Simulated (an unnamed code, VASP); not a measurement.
## Al3GaN4 (Pm) in two plane-wave programs

Aim: how closely do two programs agree when they are given the same cell, functional and k mesh? The cell is taken from a series of runs on this material, whose earlier steps may have relaxed, scaled, displaced or heated it; both programs get it as it stands. Other levels of theory on this material are compared in a session of their own.

Main program and level: unnamed code; plane waves, with VASP 6.6.1 beside it; r2SCAN.

### 1. Starting point

The structure is monoclinic, space group Pm (No. 6). The conventional cell has a = 5.043 Å, b = 3.130 Å, c = 5.418 Å, α = 90.00°, β = 90.03°, γ = 90.00°. Nearest to Al lie 4 N at 1.88 to 1.91 Å. Al has 4 N at 1.90 Å nearest. Nearest to Al lie 4 N at 1.90 to 1.91 Å. Nearest to Ga lie 4 N at 1.93 to 1.96 Å. Nearest to N lie 3 Al at 1.90 Å and 1 Ga at 1.96 Å. Nearest to N lie 4 Al at 1.90 to 1.91 Å. Farther neighbours and most contacts between anions are not listed.

Structure file:

```xyz
8
Lattice="5.0435 0.0000 0.0001 0.0000 3.1301 0.0000 -0.0032 0.0000 5.4180" Properties=species:S:1:pos:R:3 pbc="T T T"
Al    2.5223    1.5650    0.9067
Al    0.0019    1.5650    4.5230
Al    0.0044    0.0000    1.7971
Ga    2.5167    0.0000    3.6096
N     0.5586    0.0000    3.6102
N     0.6171    1.5650    0.9057
N     3.1501    1.5650    4.5523
N     3.1420    0.0000    1.7680
```

### 2. VASP: single point, r2SCAN

With cell and atoms fixed, the geometry can't cause a difference; cores, projectors, grids and the points listed under the comparison can.

Lines of VASP's logs that name or quote its potential files are left out.

Contents of INCAR:

```
SYSTEM = Al3GaN4
PREC = Accurate
ENCUT = 580
EDIFF = 1E-06
NELM = 120
ISMEAR = -1
SIGMA = 0.01
LREAL = .FALSE.
ALGO = Normal
METAGGA = R2SCAN
LASPH = .TRUE.
NBANDS = 29
LORBIT = 11
LWAVE = .FALSE.
LCHARG = .FALSE.
ISIF = 2
GGA_COMPAT = .FALSE.
EFERMI = MIDGAP
LMIXTAU = .TRUE.
KPAR = 8
```

Contents of POSCAR:

```
Al3GaN4
1.0
    5.0434601797      0.0000000000      0.0001263919
    0.0000000000      3.1300522607      0.0000000000
   -0.0032240794      0.0000000000      5.4180095200
Al Ga N
3 1 4
Direct
    0.5002285713      0.5000000000      0.1673309340
    0.0009195051      0.5000000000      0.8348052363
    0.0010872654      0.0000000000      0.3316921455
    0.4994195138      0.0000000000      0.6662020175
    0.1111745715      0.0000000000      0.6663266180
    0.1224553475      0.5000000000      0.1671550489
    0.6251238992      0.5000000000      0.8401935606
    0.6231903262      0.0000000000      0.3262954392
```

Contents of KPOINTS:

```
Automatic mesh
0
Gamma
6 9 5
0 0 0
```

PAW data sets: Al, Ga_d and N (PBE family, release 64).

On the command line:

```bash
mpirun -np 8 vasp_std
```

Numbers of over 12 decimals in the logs are rounded to 6 here.

What it wrote:

```text
[banner, memory and clock lines left out]
running    8 mpi-ranks, on    1 nodes
 distrk:  each k-point on    1 cores,    8 groups
 distr:  one band on    1 cores,    1 groups

 POSCAR found type information on POSCAR AlGaN
 POSCAR found :  3 types and       8 ions
|                                                                             |
|           W    W    AA    RRRRR   N    N  II  N    N   GGGG   !!!           |
|           W    W   A  A   R    R  NN   N  II  NN   N  G    G  !!!           |
|           W    W  A    A  R    R  N N  N  II  N N  N  G       !!!           |
|           W WW W  AAAAAA  RRRRR   N  N N  II  N  N N  G  GGG   !            |
|           WW  WW  A    A  R   R   N   NN  II  N   NN  G    G                |
|           W    W  A    A  R    R  N    N  II  N    N   GGGG   !!!           |
|                                                                             |
|     For optimal performance we recommend to set                             |
|       NCORE = 2 up to number-of-cores-per-socket                            |
|     NCORE specifies how many cores store one orbital (NPAR=cpu/NCORE).      |
|     This setting can greatly improve the performance of VASP for DFT.       |
|     The default, NCORE=1 might be grossly inefficient on modern             |
|     multi-core architectures or massively parallel machines. Do your        |
|     Unfortunately you need to use the default for GW and RPA                |
|     calculations (for HF NCORE is supported but not extensively tested      |
|     yet).                                                                   |
|                                                                             |

|                                                                             |
|               ----> ADVICE to this user running VASP <----                  |
|                                                                             |
|     You enforced a specific xc type in the INCAR file but a different       |
|     [... a line on the potential file left out ...]
|     I HOPE YOU KNOW WHAT YOU ARE DOING!                                     |
|                                                                             |

 LDA part: xc-table for (None), standard interpolation
 POSCAR, INCAR and KPOINTS ok, starting setup
 FFT: planning ... GRIDC
 FFT: planning ... GRID_SOFT
 FFT: planning ... GRID
 WAVECAR not read
 entering main loop
       N       E                     dE             d eps       ncg     rms          rms(c)
DAV:   1     0.361758230968E+03    0.36176E+03   -0.21363E+04  4866   0.202E+03
DAV:   2    -0.405255812579E+02   -0.40228E+03   -0.37769E+03  5408   0.537E+02
DAV:   3    -0.951059854791E+02   -0.54580E+02   -0.53862E+02  5275   0.156E+02
DAV:   4    -0.975297826792E+02   -0.24238E+01   -0.24132E+01  6304   0.363E+01
DAV:   5    -0.975757873195E+02   -0.46005E-01   -0.45952E-01  5692   0.473E+00    0.170E+01
DAV:   6    -0.812540943994E+02    0.16322E+02   -0.27888E+01  6962   0.532E+01    0.705E+00
DAV:   7    -0.783711477026E+02    0.28829E+01   -0.26586E+00  5286   0.122E+01    0.406E+00
DAV:   8    -0.831766311783E+02   -0.48055E+01   -0.35156E+00  5772   0.144E+01    0.324E+00
DAV:   9    -0.799278465122E+02    0.32488E+01   -0.15894E+00  4725   0.947E+00    0.555E-01
DAV:  10    -0.795290904372E+02    0.39876E+00   -0.29513E-01  5663   0.478E+00    0.285E-01
DAV:  11    -0.795134437916E+02    0.15647E-01   -0.61951E-02  4816   0.230E+00    0.388E-01
DAV:  12    -0.795324156750E+02   -0.18972E-01   -0.42176E-03  6726   0.607E-01    0.307E-01
DAV:  13    -0.795538577802E+02   -0.21442E-01   -0.43601E-03  4996   0.699E-01    0.159E-01
DAV:  14    -0.795586208433E+02   -0.47631E-02   -0.25661E-03  5085   0.453E-01    0.559E-02
DAV:  15    -0.795587435310E+02   -0.12269E-03   -0.44093E-04  5823   0.199E-01    0.512E-02
DAV:  16    -0.795587413612E+02    0.21698E-05   -0.38278E-05  6848   0.101E-01    0.400E-02
DAV:  17    -0.795587792887E+02   -0.37928E-04   -0.77036E-05  6569   0.164E-01    0.131E-02
DAV:  18    -0.795588200897E+02   -0.40801E-04   -0.16023E-05  5100   0.364E-02    0.117E-02
DAV:  19    -0.795588260246E+02   -0.59350E-05   -0.47490E-06  5315   0.297E-02    0.512E-03
DAV:  20    -0.795588335521E+02   -0.75275E-05   -0.13449E-06  3725   0.207E-02    0.493E-03
DAV:  21    -0.795588364782E+02   -0.29261E-05   -0.29578E-06  4323   0.191E-02    0.382E-03
DAV:  22    -0.795588378841E+02   -0.14059E-05   -0.65668E-07  2590   0.797E-03    0.263E-03
DAV:  23    -0.795588381168E+02   -0.23273E-06   -0.89115E-08  2500   0.307E-03
   1 F= -.79558838E+02 E0= -.79558838E+02  d E =0.000000E+00
```

Hardware: 8 MPI ranks of AMD EPYC 9R45 (Zen 5), shared host.

OUTCAR, selected parts (step 2):

```text
ion  position               nearest neighbor table
   1  0.500  0.500  0.167-   7 1.88   8 1.89   8 1.89   6 1.91   3 3.10   3 3.10   2 3.10   3 3.10
                             3 3.10   2 3.10   4 3.12   4 3.12   4 3.13   4 3.13
   2  0.001  0.500  0.835-   5 1.90   5 1.90   7 1.90   6 1.90   1 3.10   4 3.10   4 3.10   1 3.10
                             4 3.11   4 3.11   3 3.11   3 3.11   3 3.14   3 3.14
   3  0.001  0.000  0.332-   5 1.90   6 1.90   6 1.90   8 1.91   1 3.10   1 3.10   4 3.10   1 3.10
                             1 3.10   4 3.11   2 3.11   2 3.11   2 3.14   2 3.14
   4  0.499  0.000  0.666-   7 1.93   7 1.93   8 1.94   5 1.96   3 3.10   2 3.10   2 3.10   2 3.11
                             2 3.11   3 3.11   1 3.12   1 3.12   1 3.13   1 3.13
   5  0.111  0.000  0.666-   2 1.90   2 1.90   3 1.90   4 1.96
   6  0.122  0.500  0.167-   2 1.90   3 1.90   3 1.90   1 1.91
   7  0.625  0.500  0.840-   1 1.88   2 1.90   4 1.93   4 1.93
   8  0.623  0.000  0.326-   1 1.89   1 1.89   3 1.91   4 1.94

  LATTYP: Found a simple monoclinic cell.
 ALAT       =     5.0434601813
 B/A-ratio  =     0.6206160351
 C/A-ratio  =     1.0742645494
 COS(beta)  =    -0.0005700065

 Subroutine GETGRP returns: Found  2 space group operations
 (whereof  2 operations were pure point group operations)

The static configuration has the point symmetry C_1h.

 Found     80 irreducible k-points:

   k-points           NKPTS =     80   k-points in BZ     NKDIM =     80   number of bands    NBANDS=     29

   dimension x,y,z NGX =    40 NGY =   28 NGZ =   48
   dimension x,y,z NGXF=    80 NGYF=   56 NGZF=   96

   ENCUT  =  580.0 eV  42.63 Ry    6.53 a.u.   9.90  6.15 10.64*2*pi/ulx,y,z

   NELECT =      42.0000    total number of electrons

 k-points in reciprocal lattice and weights: Automatic mesh
   0.00000000  0.00000000  0.00000000       0.004
   0.16666667  0.00000000 -0.00000000       0.007
   0.33333333  0.00000000 -0.00000000       0.007
   0.50000000  0.00000000 -0.00000000       0.004
   0.00000000  0.11111111  0.00000000       0.007
   0.16666667  0.11111111 -0.00000000       0.015
   0.33333333  0.11111111 -0.00000000       0.015
   0.50000000  0.11111111 -0.00000000       0.007
   0.00000000  0.22222222  0.00000000       0.007
[...]
-0.33333333  0.44444444  0.40000000       0.015
  -0.16666667  0.44444444  0.40000000       0.015

 average (electrostatic) potential at core
       1 -74.9173       2 -74.9798       3 -75.0261       4 -67.2104       5 -63.3460
       6 -63.2054       7 -63.4392       8 -63.3344

 E-fermi :   7.6851

 k-point     1 :       0.0000    0.0000    0.0000
  band No.  band energies     occupation
    ...
     17       4.7015      2.00000
     18       4.8514      2.00000
     19       5.5276      2.00000
     20       5.6131      2.00000
     21       5.6179      2.00000
     22       9.7523      0.00000
     23      11.8299      0.00000
     24      12.2053      0.00000
     25      12.4213      0.00000
     26      14.0532      0.00000
    ...

 k-point     2 :       0.1667    0.0000   -0.0000
  band No.  band energies     occupation
    ...
     17       4.7465      2.00000
     18       4.7945      2.00000
     19       5.0071      2.00000
     20       5.4843      2.00000
     21       5.5651      2.00000
     22      10.2245      0.00000
     23      11.4916      0.00000
     24      12.0939      0.00000
     25      12.5096      0.00000
     26      14.7394      0.00000
    ...

 k-point     3 :       0.3333    0.0000   -0.0000
  band No.  band energies     occupation
    ...
     17       4.4542      2.00000
     18       4.8507      2.00000
     19       4.8537      2.00000
     20       5.3717      2.00000
     21       5.4418      2.00000
     22      10.8290      0.00000
     23      11.4537      0.00000
     24      11.9915      0.00000
     25      12.5659      0.00000
     26      14.9958      0.00000
    ...

  Total       -0.3586012     -0.4440291     -0.4186436      0.0000000      0.0000000      0.0060942
  in kB       -6.7174173     -8.3176776     -7.8421489      0.0000000      0.0000000      0.1141588
  external PRESSURE =      -7.6257479 kB  Pullay stress =       0.0000000 kB

  energy-cutoff  :      580.00
  volume of cell :       85.53
      direct lattice vectors                 reciprocal lattice vectors
     5.043460180  0.000000000  0.000126392     0.198276570  0.000000000  0.000117988
     0.000000000  3.130052261  0.000000000     0.000000000  0.319483484  0.000000000
    -0.003224079  0.000000000  5.418009520    -0.000004625  0.000000000  0.184569625

 POSITION                                       TOTAL-FORCE (eV/Angst)
 -----------------------------------------------------------------------------------
      2.52234      1.56503      0.90666         0.015470      0.000000     -0.015555
      0.00195      1.56503      4.52298        -0.034427      0.000000      0.000435
      0.00441      0.00000      1.79711        -0.018442      0.000000      0.003902
      2.51665      0.00000      3.60955         0.032214      0.000000      0.001631
      0.55856      0.00000      3.61018        -0.124374      0.000000      0.001086
      0.61706      1.56503      0.90566         0.007020      0.000000     -0.002906
      3.15008      1.56503      4.55226         0.083396      0.000000      0.140855
      3.14198      0.00000      1.76795         0.039144      0.000000     -0.129448
 -----------------------------------------------------------------------------------
    total drift:                                0.062445     -0.000000     -0.003383

  FREE ENERGIE OF THE ION-ELECTRON SYSTEM (eV)
  ---------------------------------------------------
  free  energy   TOTEN  =       -79.5588381168 eV

  energy  without entropy=      -79.5588381168  energy(sigma->0) =      -79.55883812

 total charge
# of ion       s       p       d       tot
------------------------------------------
    1        0.368   0.448   0.000   0.817
    2        0.366   0.444   0.000   0.810
    3        0.365   0.440   0.000   0.804
    4        0.753   0.898  10.205  11.856
    5        1.228   2.637   0.000   3.865
    6        1.226   2.658   0.000   3.885
    7        1.229   2.624   0.000   3.854
    8        1.228   2.640   0.000   3.868
--------------------------------------------------
tot          6.764  12.789  10.205  29.758

[... 3 further parts left out ...]
```

The run ends at a pressure of -0.76 GPa, with forces up to 0.16 eV/Å.

### 3. The unnamed code: single point, r2SCAN

The unnamed code runs on its default PAW (the set named soft_2) files.

The same cell, functional, mesh and smearing now go to the unnamed code.

Contents of input.yaml:

```yaml
crystal:
  lattice:
    - [5.0434601797, 0.0, 0.0001263919]
    - [0.0, 3.1300522607, 0.0]
    - [-0.0032240794, 0.0, 5.41800952]
  atoms:
    - { symbol: Al, position: [0.50022857, 0.4999999999, 0.1673309298] }
    - { symbol: Al, position: [0.0009195099, 0.4999999999, 0.83480524] }
    - { symbol: Al, position: [0.00108727, 0.0, 0.33169215] }
    - { symbol: Ga, position: [0.4994195099, 0.0, 0.6662020198] }
    - { symbol: "N", position: [0.1111745699, 0.0, 0.66632662] }
    - { symbol: "N", position: [0.12245535, 0.4999999999, 0.16715505] }
    - { symbol: "N", position: [0.6251238999, 0.4999999999, 0.8401935598] }
    - { symbol: "N", position: [0.62319033, 0.0, 0.3262954398] }
basis:
  ecutwfc: 500.0
  ecutrho_ratio: 4
  xc_grid: 2
  fft_grid_basis: typed
  precision: f64
hamiltonian:
  xc: r2scan
  pseudopotentials: { kind: paw }
scf:
  max_iter: 100
  self_checks: high
  occupations: { method: fermi_dirac, width: 0.01 }
kpoints:
  mp_grid: { grid: [6, 9, 5] }
  band_path: { path: [VBM, CBM], npoints: 1 }
checkpoint:
  write: "../edges.r2scan.run"
  compress: false
  write_wavefunctions: true
  write_every: 100000
```

On the command line:

```bash
dft run input.yaml --threads 4 --pin off --max-ram 14131MiB --backend cpu --events-out ev --progress --plain --runs-dir out
```

What it wrote:

```text
Engine: dft, x86_64-unknown-linux-gnu
Pseudopotentials: kind: paw
Pseudopotential: Al, paw, valence charge 3, recommended cutoff 500 eV (meta_gga), Al.paw
Pseudopotential: Ga, paw, valence charge 13, recommended cutoff 500 eV (meta_gga), Ga.paw
Pseudopotential: N, paw, valence charge 5, recommended cutoff 500 eV (meta_gga), N.paw
Functional definition: r2SCAN
  parameter k0 = 0.174
  parameter k1 = 0.065
  parameter a1 = 4.9479
  exchange = r2scan_x(k0 = k0, k1 = k1, a1 = a1)
  correlation = r2scan_c
Crystal: 8 atoms, lattice volume = 85.530 Å³
Basis set: ecut = 500 eV, 2191 PW (Γ), exchange–correlation on 80×48×80 points (8 copies of the dense FFT grid, shifted against one another)
Bands: 29, of which v1, the nominal top of the filled ones, is band 21 counted from 1 (20 counted from 0)
Symmetry: 2 space group operations
Space group: Pm (ITA 6), of the structure as read, at distance tolerance 4.4e-5 Å
k-points: 80 of 270 (time reversal used)
Non-local potential: Al, projectors of the file, l = 0: 2, l = 1: 2, l = 2: 1
Non-local potential: Ga, projectors of the file, l = 0: 2, l = 1: 2, l = 2: 3, l = 3: 1
Non-local potential: N, projectors of the file, l = 0: 2, l = 1: 2, l = 2: 1
PAW form: soft (Blöchl's): semilocal exchange-correlation on the pseudo side does not see the compensation charge
PAW frozen core: Al, regenerated for the run's functional (the file was generated under x = pbe(κ = 0.804, μ = 0.219515), c = pbe(β = 0.066725))
PAW frozen core: Ga, regenerated for the run's functional (the file was generated under x = pbe(κ = 0.804, μ = 0.219515), c = pbe(β = 0.066725))
PAW frozen core: N, regenerated for the run's functional (the file was generated under x = pbe(κ = 0.804, μ = 0.219515), c = pbe(β = 0.066725))
PAW one-centre angular grid: Al, 302 points (default); XC on 160 Gauss nodes
PAW one-centre angular grid: Ga, 590 points (default); XC on 160 Gauss nodes
PAW one-centre angular grid: N, 302 points (default); XC on 160 Gauss nodes
Initial density: superposition of atomic densities (neutral atoms: chi_scale 0, normalization atom), corrected by the library's trained network
Initial wavefunctions: pseudopotential atomic-orbital guess
Functional: x = r2scan, c = r2scan; τ floored in thin density (d = 2e-4 eV/Å³)
SCF iter   1: F=—  HF=-6961.570305 eV  |F-HF|=—  |Δ(HF+E_count)|=         —  Δρ=8.37e-3  dr2=4.42e-2  dr2_τ=5.56e-1  ethr=1.77e-3  ⟨swp⟩=7.0  Hψ=11937  notcnv=0
preconditioner: auto → Resta (q_TF=auto, 2.423 Å⁻¹)  ε∞=3.7  [insulator: Δε(μ)=4.028 eV  Ē_g=15.823 eV  σ=0.010 eV  W_gap=1.00  n_scr=20 (ndim 8)  ℏωp=26.0 eV  f_vac=0.000  D(μ)=0.00/eV (n_scr^D=0)  ε∞_Penn≈3.7]
SCF iter   2: F=—  HF=-6961.812808 eV  |F-HF|=—  |Δ(HF+E_count)|=   2.43e-1  Δρ=5.15e-3  dr2=1.81e-2  dr2_τ=3.49e-4  ethr=1.05e-4  ⟨swp⟩=3.0  Hψ=5402  notcnv=0  defer=259
SCF iter   3: F=—  HF=-6961.810393 eV  |F-HF|=—  |Δ(HF+E_count)|=   2.41e-3  Δρ=2.59e-3  dr2=2.81e-3  dr2_τ=2.92e-4  ethr=4.31e-5  ⟨swp⟩=2.0  Hψ=3802  notcnv=0  defer=259
SCF iter   4: F=—  HF=-6961.809686 eV  |F-HF|=—  |Δ(HF+E_count)|=   7.07e-4  Δρ=3.46e-4  dr2=8.14e-5  dr2_τ=3.54e-5  ethr=6.69e-6  ⟨swp⟩=2.0  Hψ=4034  notcnv=0  defer=259
SCF iter   5: F=—  HF=-6961.809700 eV  |F-HF|=—  |Δ(HF+E_count)|=   1.39e-5  Δρ=1.30e-4  dr2=1.21e-5  dr2_τ=1.07e-6  ethr=1.94e-7  ⟨swp⟩=2.9  Hψ=3832  notcnv=0  defer=259
SCF iter   6: F=—  HF=-6961.809703 eV  |F-HF|=—  |Δ(HF+E_count)|=   3.13e-6  Δρ=6.14e-5  dr2=3.29e-6  dr2_τ=5.91e-7  ethr=2.89e-8  ⟨swp⟩=2.0  Hψ=3699  notcnv=0  defer=259
SCF iter   7: F=—  HF=-6961.809702 eV  |F-HF|=—  |Δ(HF+E_count)|=   6.76e-7  Δρ=1.19e-5  dr2=1.04e-7  dr2_τ=8.44e-9  ethr=7.84e-9  ⟨swp⟩=2.0  Hψ=3131  notcnv=0  defer=259
SCF iter   8: F=-6961.809702 eV  HF=-6961.809702 eV  |F-HF|=7.19e-10  |Δ(HF+E_count)|=   2.53e-8  Δρ=3.49e-6  dr2=9.47e-9  dr2_τ=8.92e-10  ethr=2.38e-10  ⟨swp⟩=7.8  Hψ=6915  notcnv=0
SCF 1 converged in 8 iterations: F = -6961.809702 eV  dr2 = 9.47e-9
  greatest PAW one-centre occupation: 0.995 electrons in one spin orbital (limit 2), on the Ga atom at site 3 (counted from 0), in its partial waves of l = 2
NSCF: frozen V_eff on 80 k-points
NSCF: frozen V_eff on 80 k-points
[...]
SCF converged after 8 iterations
Free energy (F): -6961.809702 eV
Harris-Foulkes:  -6961.809702 eV  (|F-HF|=7.19e-10)
Internal energy: -6961.809702 eV  (E = F + TS)
E sigma→0 (E₀):  -6961.809702 eV
Fermi energy:    9.579519 eV
--- Per-component energies (eV) ---
  E_band       = 5.297290
  E_kinetic    = 728.322354
  E_local      = -3176.553144  (includes V_loc(G=0)·N_el)
  E_nonlocal   = 639.184371
  E_hartree    = 1405.652613
  E_xc         = -418.248733
  E_vxc        = -501.025273  (∫ρ·V_xc dr)
  E_paw        = -3944.698890  (= ΣΔE_a)
  E_vpaw       = -522.972065  (= ΣTr[D̂ρ^β])
  E_aug_tail   = 0.000024  (compensation charges beyond the density's cutoff)
  E_vtau       = 27.037868  (kinetic-family band-sum trace: ∫τ·v_τ [+ j·A + Jᵃ·Aᵃ] dr)
  E_ewald      = -2194.516645
  E_core_change = -0.951652  (= ΣΔE_core)
  E_smearing   = -0.000000  (= −TS)
  E_closure    = -0.000000  (closes the sum)
  Σ components = -6961.809702   (vs F -6961.809702, Δ=0.00e0)
--- Band table (eV; the first three rows and the last of 80) ---
  k-point 0: bands = [... 17 lower, 6.7545, 7.4300, 7.5167, 7.5169, 11.6351, 13.7399, 14.1099, 14.3220, ... 4 higher]
  k-point 1: bands = [... 17 lower, 6.7955, 6.8200, 7.4530, 7.4682, 12.2412, 13.9900, 14.3581, 14.7793, ... 4 higher]
  k-point 2: bands = [... 17 lower, 6.7581, 6.9104, 7.2406, 7.3525, 13.3377, 14.1579, 15.0775, 15.5318, ... 4 higher]
  k-point 79: bands = [... 17 lower, 6.0595, 6.1053, 6.2130, 6.4417, 13.0973, 13.4927, 13.5476, 13.6463, ... 4 higher]
```

Run time: 15 s. Hardware: 4 threads of Intel Xeon Platinum 8488C (Sapphire Rapids), shared host; peak memory 0.58 GiB.

Reading the cycles: dr2 is the Hartree energy of the density residual (eV), the measure of convergence; HF is the Harris–Foulkes estimate of the energy, which meets the free energy F at convergence.

### 4. Comparison

Known differences besides the potentials themselves: VASP keeps PBE cores, the unnamed code makes them for the functional; the cutoff is 500 eV in the unnamed code and 580 eV in VASP. Total energies have different zeros and are not compared.

Both answers:

| quantity | unnamed code | VASP | difference |
| --- | --- | --- | --- |
| gap on the k mesh (eV) | 4.118 | 4.134 | -0.016 |

A gap on the mesh is an upper bound, since the band edges may lie between its points.

### 5. Outcome

* difference in gap on the k mesh (single point, r2SCAN): -0.016 eV

In words: The difference in gap on the k mesh is -0.016 eV (single point, r2SCAN), within the 0.08 eV picked in this series as the mark of a large difference. 6 further pairs of this series are not shown here. Such differences can come from data sets, numerical settings and the points named under the comparisons, not from the functional's error against experiment.

[Lines on the potential files, build, host, timing and source positions are cut from VASP's logs without a mark.]

[Logs are printed without paths, hosts, clocks, repeated set-up lines and the standing remarks that a program may print on its own settings, such as how far it seeks lower states.]

[Hosts, paths, dates, database ids (printed as entryN), source tags and the programs' standing remarks are cut or masked in the printed files.]

[VASP runs that did not converge can be left out without a line of their own.]
